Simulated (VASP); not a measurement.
# CrClO in VASP: notebook

One slab, CrClO, is run at these levels: PBE, HSE06; tasks: relaxation of the atoms, single point.

All numbers are computed with VASP 6.6.1; they aren't measurements. Logs are shortened: lines on timing, memory, paths and dates and some standing lists are left out, and cuts for length are marked.

### Step 1. The slab as given

The cell holds a slab with vacuum, 6 atoms: a = 3.190 Å, b = 3.867 Å, c = 23.067 Å, α = 90.00°, β = 90.00°, γ = 90.00°.

### Step 2. Relaxation of the atoms, PBE, collinear spin, ferromagnetic start

INCAR reads:

```
SYSTEM = CrClO
ALGO = Normal
DIPOL = 0.5 0.5 0.500
EDIFF = 1E-7
EDIFFG = -0.003
ENCUT = 520
GGA = PE
IBRION = 2
IDIPOL = 3
ISIF = 2
ISMEAR = 0
ISPIN = 2
KPAR = 4
LASPH = .True.
LCHARG = .False.
LDIPOL = .True.
LMAXMIX = 4
LORBIT = 11
LREAL = .False.
LWAVE = .False.
MAGMOM = 3 3 0 0 0 0
NELM = 120
NSW = 100
PREC = Accurate
SIGMA = 0.05
```

KPOINTS reads:

```
k-points
0
Gamma
  10 10 1
  0 0 0
```

POSCAR reads:

```
CrClO
1.0
    3.1900756200      0.0000000000      0.0000000000
    0.0000000000      3.8665605400      0.0000000000
    0.0000000000      0.0000000000     23.0669588340
Cr Cl O
2 2 2
Direct
    0.5000000000      0.5000000000      0.4634420185
    0.0000000000      0.0000000000      0.5365579815
    0.0000000000      0.5000000000      0.3901684684
    0.5000000000      0.0000000000      0.6098315316
    0.5000000000      0.0000000000      0.4820099347
    0.0000000000      0.5000000000      0.5179900653
```

Potentials or basis: VASP PAW PBE potentials, release 64 (Cr_pv, Cl, O).

The run is started by

```bash
$ cat potpaw_PBE.64/Cr_pv/POTCAR potpaw_PBE.64/Cl/POTCAR potpaw_PBE.64/O/POTCAR > POTCAR
$ mpirun -np 4 vasp_std > vasp.out
```

OUTCAR:

```text
SYSTEM = CrClO
   EDIFF = 1E-7
   EDIFFG = -0.003
   ENCUT = 520
   GGA = PE
   IBRION = 2
   ISIF = 2
   ISMEAR = 0
   ISPIN = 2
   LASPH = .True.
   LORBIT = 11
   LREAL = .False.
   NELM = 120
   NSW = 100
   PREC = Accurate

 ion  position               nearest neighbor table
   1  0.500  0.500  0.463-   5 1.98   5 1.98   6 2.03   6 2.03   3 2.32   3 2.32   2 3.02   2 3.02
                             2 3.02   2 3.02
   2  0.000  0.000  0.537-   6 1.98   6 1.98   5 2.03   5 2.03   4 2.32   4 2.32   1 3.02   1 3.02
                             1 3.02   1 3.02
   3  0.000  0.500  0.390-   1 2.32   1 2.32
   4  0.500  0.000  0.610-   2 2.32   2 2.32
   5  0.500  0.000  0.482-   1 1.98   1 1.98   2 2.03   2 2.03
   6  0.000  0.500  0.518-   2 1.98   2 1.98   1 2.03   1 2.03

  LATTYP: Found a simple orthorhombic cell.
 ALAT       =     3.1900756200
 B/A-ratio  =     1.2120592113
 C/A-ratio  =     7.2308501684

  Lattice vectors:

 A1 = (   3.1900756200,   0.0000000000,   0.0000000000)
 A2 = (   0.0000000000,   3.8665605400,   0.0000000000)
 A3 = (   0.0000000000,   0.0000000000,  23.0669588340)

Analysis of symmetry for initial positions (statically):
=====================================================================
 Subroutine PRICEL returns:
 Original cell was already a primitive cell.

 Routine SETGRP: Setting up the symmetry group for a
 simple orthorhombic supercell.

 Subroutine GETGRP returns: Found  8 space group operations
 (whereof  4 operations were pure point group operations)
 out of a pool of  8 trial point group operations.

The static configuration has the point symmetry C_2v.
 The point group associated with its full space group is D_2h.

Analysis of symmetry for dynamics (positions and initial velocities):
=====================================================================
 Subroutine PRICEL returns:
 Original cell was already a primitive cell.

 Routine SETGRP: Setting up the symmetry group for a
 simple orthorhombic supercell.

 Subroutine GETGRP returns: Found  8 space group operations
 (whereof  4 operations were pure point group operations)
 out of a pool of  8 trial point group operations.

The dynamic configuration has the point symmetry C_2v.
[... 254 lines left out ...]
 number of electron      50.0000005 magnetization       6.0000005

------------------------ aborting loop because EDIFF is reached ----------------------------------------

 vacuum level on the upper side and lower side of the slab       (xc-potential included)         0.011         0.011

  FORCE on cell =-STRESS in cart. coord.  units (eV):
  Direction    XX          YY          ZZ          XY          YZ          ZX
  --------------------------------------------------------------------------------------
  -------------------------------------------------------------------------------------
  Total        0.8601154      0.7981193      0.3733374      0.0000000      0.0000000      0.0000000
  in kB        4.8434095      4.4943021      2.1023061      0.0000000      0.0000000      0.0000000
  external PRESSURE =       3.8133392 kB  Pullay stress =       0.0000000 kB
[... 141 lines left out ...]
  FREE ENERGIE OF THE ION-ELECTRON SYSTEM (eV)
  ---------------------------------------------------
  free  energy   TOTEN  =       -42.1836863871 eV

  energy  without entropy=      -42.1836863871  energy(sigma->0) =      -42.18368639

 dipolmoment           0.000000      0.000000      0.000000 electrons x Angstroem

--------------------------------------- Ionic step        7  -------------------------------------------

 number of electron      50.0000009 magnetization       6.0000005

 dipolmoment           0.000000      0.000000     -0.000000 electrons x Angstroem

 Free energy of the ion-electron system (eV)
  ---------------------------------------------------
  ext. energy  EPLUGINS =         0.00000000
  ---------------------------------------------------
  free energy    TOTEN  =       -42.18371411 eV

  energy without entropy =      -42.18371411  energy(sigma->0) =      -42.18371411

 E-fermi :  -2.1955     XC(G=0):  -3.6820

 val. band max:       -2.4273091214   @ k =   0.0000   0.0000   0.0000
 cond. band min:      -1.7193563607   @ k =   0.3000   0.0000   0.0000
 fundamental gap:      0.7079527606
 Fermi energy:        -2.1954643778

 spin component 1

 k-point     1 :       0.0000    0.0000    0.0000
  band No.  band energies     occupation
      1     -47.1597      1.00000
      2     -47.1580      1.00000
      3     -47.1471      1.00000
      4     -47.1104      1.00000
      5     -47.1072      1.00000
      6     -47.0962      1.00000
[... 853 lines left out ...]
     32      -0.3148      0.00000
     33       2.6630      0.00000

 [... further k-points ...]

 spin component 2

 k-point     1 :       0.0000    0.0000    0.0000
  band No.  band energies     occupation
      1     -44.2417      1.00000
      2     -44.2208      1.00000
      3     -44.2072      1.00000
      4     -44.1995      1.00000
      5     -44.1496      1.00000
      6     -44.1444      1.00000
[... 856 lines left out ...]
 [... further k-points ...]

------------------------ aborting loop because EDIFF is reached ----------------------------------------

 vacuum level on the upper side and lower side of the slab       (xc-potential included)        -0.018        -0.018

  FORCE on cell =-STRESS in cart. coord.  units (eV):
  Direction    XX          YY          ZZ          XY          YZ          ZX
  --------------------------------------------------------------------------------------
  -------------------------------------------------------------------------------------
  Total        0.6149603      0.7577051     -0.0948639      0.0000000      0.0000000      0.0000000
  in kB        3.4629127      4.2667252     -0.5341897      0.0000000      0.0000000      0.0000000
  external PRESSURE =       2.3984827 kB  Pullay stress =       0.0000000 kB
[... 21 lines left out ...]
  FREE ENERGIE OF THE ION-ELECTRON SYSTEM (eV)
  ---------------------------------------------------
  free  energy   TOTEN  =       -42.1837141097 eV

  energy  without entropy=      -42.1837141097  energy(sigma->0) =      -42.18371411

 reached required accuracy - stopping structural energy minimisation

 vacuum level on the upper side and lower side of the slab         3.335         3.335

 total charge

# of ion       s       p       d       tot
------------------------------------------
    1        0.281   6.307   4.043  10.631
    2        0.281   6.307   4.043  10.631
    3        1.603   3.532   0.000   5.136
    4        1.603   3.532   0.000   5.136
    5        1.559   3.474   0.000   5.034
    6        1.559   3.474   0.000   5.034
--------------------------------------------------
tot          6.886  26.628   8.086  41.601

 magnetization (x)

# of ion       s       p       d       tot
------------------------------------------
    1        0.031   0.031   2.792   2.853
    2        0.031   0.031   2.792   2.853
    3        0.000   0.002   0.000   0.003
    4        0.000   0.002   0.000   0.003
    5       -0.001  -0.011   0.000  -0.012
    6       -0.001  -0.011   0.000  -0.012
--------------------------------------------------
tot          0.060   0.044   5.584   5.687
```

CONTCAR:

```text
CrClO
   1.00000000000000
     3.1900756200000000    0.0000000000000000    0.0000000000000000
     0.0000000000000000    3.8665605400000000    0.0000000000000000
     0.0000000000000000    0.0000000000000000   23.0669588340000011
  Cr              Cl              O
     2     2     2
Direct
     0.5000000000000000    0.5000000000000000    0.4627030077750362
     0.0000000000000000    0.0000000000000000    0.5372969922249640
     0.0000000000000000    0.5000000000000000    0.3889173590621189
     0.5000000000000000    0.0000000000000000    0.6110826409378812
     0.5000000000000000    0.0000000000000000    0.4822262927312912
     0.0000000000000000    0.5000000000000000    0.5177737072687086

  0.00000000E+00  0.00000000E+00  0.00000000E+00
  0.00000000E+00  0.00000000E+00  0.00000000E+00
  0.00000000E+00  0.00000000E+00  0.00000000E+00
  0.00000000E+00  0.00000000E+00  0.00000000E+00
  0.00000000E+00  0.00000000E+00  0.00000000E+00
  0.00000000E+00  0.00000000E+00  0.00000000E+00
```

It took 25 min on 4 MPI ranks of Intel Xeon 6975P-C (Granite Rapids), shared host; peak memory 0.8 GiB.

Results:

* Free energy: -42.1837 eV
* Energy gained by relaxing: 1.1 meV/atom
* Ionic steps: 7
* Band gap on the k mesh: 0.71 eV, indirect (least direct gap 0.85 eV)
* Net moment: 6.00 μB per cell
* Site moments: Cr +2.85; Cl +0.00; O -0.01 μB
* Valence electrons inside the program's atomic spheres: Cr 10.63; Cl 5.14; O 5.03

The path:
```
step  energy change (eV)  largest force (eV/Å)  pressure (GPa)
   1              0.0000                0.1667            0.61
   2             -0.0035                0.1385            0.49
   3             -0.0045                0.1357            0.38
   4             -0.0065                0.0431            0.26
   5             -0.0066                0.0412            0.23
   6             -0.0068                0.0173            0.24
   7             -0.0068                0.0012            0.24
```

Final structure:
```
CELL_PARAMETERS angstrom
3.19008 0.00000 0.00000
0.00000 3.86656 0.00000
0.00000 0.00000 23.06696
ATOMIC_POSITIONS crystal
Cr 0.50000 0.50000 0.46270
Cr 0.00000 0.00000 0.53730
Cl 0.00000 0.50000 0.38892
Cl 0.50000 0.00000 0.61108
O 0.50000 0.00000 0.48223
O 0.00000 0.50000 0.51777
```

Caveat: only a ferromagnetic start was run, and an antiferromagnetic order may lie lower in energy; without dispersion, layers of such crystals drift apart on relaxing, which shifts levels and gaps; volumes and pressures include the vacuum. As with any semilocal functional, this PBE gap is likely too small.

### Step 3. Single point, PBE, collinear spin, ferromagnetic start

INCAR reads:

```
ALGO = Normal
DIPOL = 0.5 0.5 0.500
EDIFF = 1E-7
ENCUT = 520
GGA = PE
IDIPOL = 3
ISIF = 2
ISMEAR = 0
ISPIN = 2
KPAR = 4
LASPH = T
LCHARG = F
LDIPOL = T
LMAXMIX = 4
LORBIT = 11
LREAL = F
LVACPOTAV = T
LVHAR = T
LWAVE = F
MAGMOM = 3 3 0 0 0 0
NBANDS = 38
NELM = 120
PREC = Accurate
SIGMA = 0.05
```

KPOINTS reads:

```
k-points
0
Gamma
  14 12 1
```

POSCAR reads:

```
CrClO                                   
1.0
    3.1900756200      0.0000000000      0.0000000000
    0.0000000000      3.8665605400      0.0000000000
    0.0000000000      0.0000000000     23.0669588340
  Cr              Cl              O             
     2     2     2
Direct
     0.5000000000000000    0.5000000000000000    0.4627030077750362
     0.0000000000000000    0.0000000000000000    0.5372969922249640
     0.0000000000000000    0.5000000000000000    0.3889173590621189
     0.5000000000000000    0.0000000000000000    0.6110826409378812
     0.5000000000000000    0.0000000000000000    0.4822262927312912
     0.0000000000000000    0.5000000000000000    0.5177737072687086
```

Potentials or basis: VASP PAW PBE potentials, release 64 (Cr_pv, Cl, O).

The run is started by

```bash
$ cat potpaw_PBE.64/Cr_pv/POTCAR potpaw_PBE.64/Cl/POTCAR potpaw_PBE.64/O/POTCAR > POTCAR
$ mpirun -np 4 vasp_std > vasp.out
```

Run time: 5.7 min. Hardware: 4 MPI ranks of Intel Xeon 6975P-C (Granite Rapids), shared host; peak memory 1.1 GiB.

The run converged. Its results:

| Property | Result |
| --- | --- |
| Free energy | -42.1838 eV |
| Band gap on the k mesh | 0.71 eV, indirect (least direct gap 0.85 eV) |
| Net moment | 6.00 μB per cell |
| Site moments | Cr +2.85; Cl +0.00; O -0.01 μB |
| Valence electrons inside the program's atomic spheres | Cr 10.63; Cl 5.14; O 5.03 |
| Ionisation potential of the upper face | 5.72 eV |

Levels at points of the mesh, in eV from the valence-band top:
Spin up:
```csv
k point,band 25,band 26,band 27,band 28,band 29,band 30,band 31,band 32
"(0.00, 0.00, 0.00)",-1.19,-1.16,-0.46,0.00,0.85,1.45,1.64,1.73
"(0.50, 0.00, 0.00)",-0.97,-0.97,-0.74,-0.74,0.90,0.90,1.63,1.63
"(0.00, 0.50, 0.00)",-0.77,-0.77,-0.48,-0.48,1.86,1.86,1.98,1.98
"(0.50, 0.50, 0.00)",-1.04,-1.04,-0.55,-0.55,1.59,1.59,2.38,2.38
```
Spin down:
```tsv
k point	band 18	band 19	band 20	band 21	band 22	band 23	band 24	band 25	band 26	band 27
(0.00, 0.00, 0.00)	-3.10	-2.89	-2.84	-2.73	-2.25	1.23	1.34	1.47	2.23	2.37
(0.50, 0.00, 0.00)	-3.90	-3.55	-3.55	-2.39	-2.39	1.69	1.69	2.07	2.07	2.15
(0.00, 0.50, 0.00)	-4.00	-2.88	-2.88	-2.58	-2.58	1.24	1.24	2.11	2.11	2.39
(0.50, 0.50, 0.00)	-4.51	-3.80	-3.80	-2.95	-2.95	1.75	1.75	2.15	2.15	2.47
```

Caveat: only a ferromagnetic start was run, and an antiferromagnetic order may lie lower in energy. Expect the measured gap to be larger: semilocal functionals such as PBE lack the derivative discontinuity.

### Step 4. Single point, PBE, collinear spin, ferromagnetic start, spin-orbit coupling

INCAR reads:

```
ALGO = Normal
DIPOL = 0.5 0.5 0.500
EDIFF = 1E-7
ENCUT = 520
GGA = PE
GGA_COMPAT = F
IDIPOL = 3
ISIF = 2
ISMEAR = 0
KPAR = 4
LASPH = T
LCHARG = F
LDIPOL = T
LMAXMIX = 4
LORBIT = 11
LORBMOM = T
LREAL = F
LSORBIT = T
LVACPOTAV = T
LVHAR = T
LWAVE = F
MAGMOM = 0 0 3 0 0 3 0 0 0 0 0 0 0 0 0 0 0 0
NBANDS = 66
NELM = 120
PREC = Accurate
SIGMA = 0.05
```

KPOINTS reads:

```
k-points
0
Gamma
  10 10 1
```

POSCAR is that of step 3.

The run is started by

```bash
$ cat potpaw_PBE.64/Cr_pv/POTCAR potpaw_PBE.64/Cl/POTCAR potpaw_PBE.64/O/POTCAR > POTCAR
$ mpirun -np 4 vasp_ncl > vasp.out
```

Wall time 39 min (4 MPI ranks of Intel Xeon 6975P-C (Granite Rapids), shared host); peak memory 1.9 GiB.

Results (log left out):

- Free energy: -42.2088 eV
- Net moment: 6.00 μB per cell
- Valence electrons inside the program's atomic spheres: Cr 10.63; Cl 5.14; O 5.03
- Work function of the upper face: 5.39 eV
- Work function of the lower face: 5.39 eV

Moments on the atoms (μB; x, y, z):
```
Cr   0.00  0.00  2.85
Cr   0.00  0.00  2.85
Cl   0.00  0.00  0.00
Cl   0.00  0.00  0.00
O    0.00  0.00 -0.01
O    0.00  0.00 -0.01
```

Caveat: only a ferromagnetic start was run, and an antiferromagnetic order may lie lower in energy.

[end of part 1 of 2]
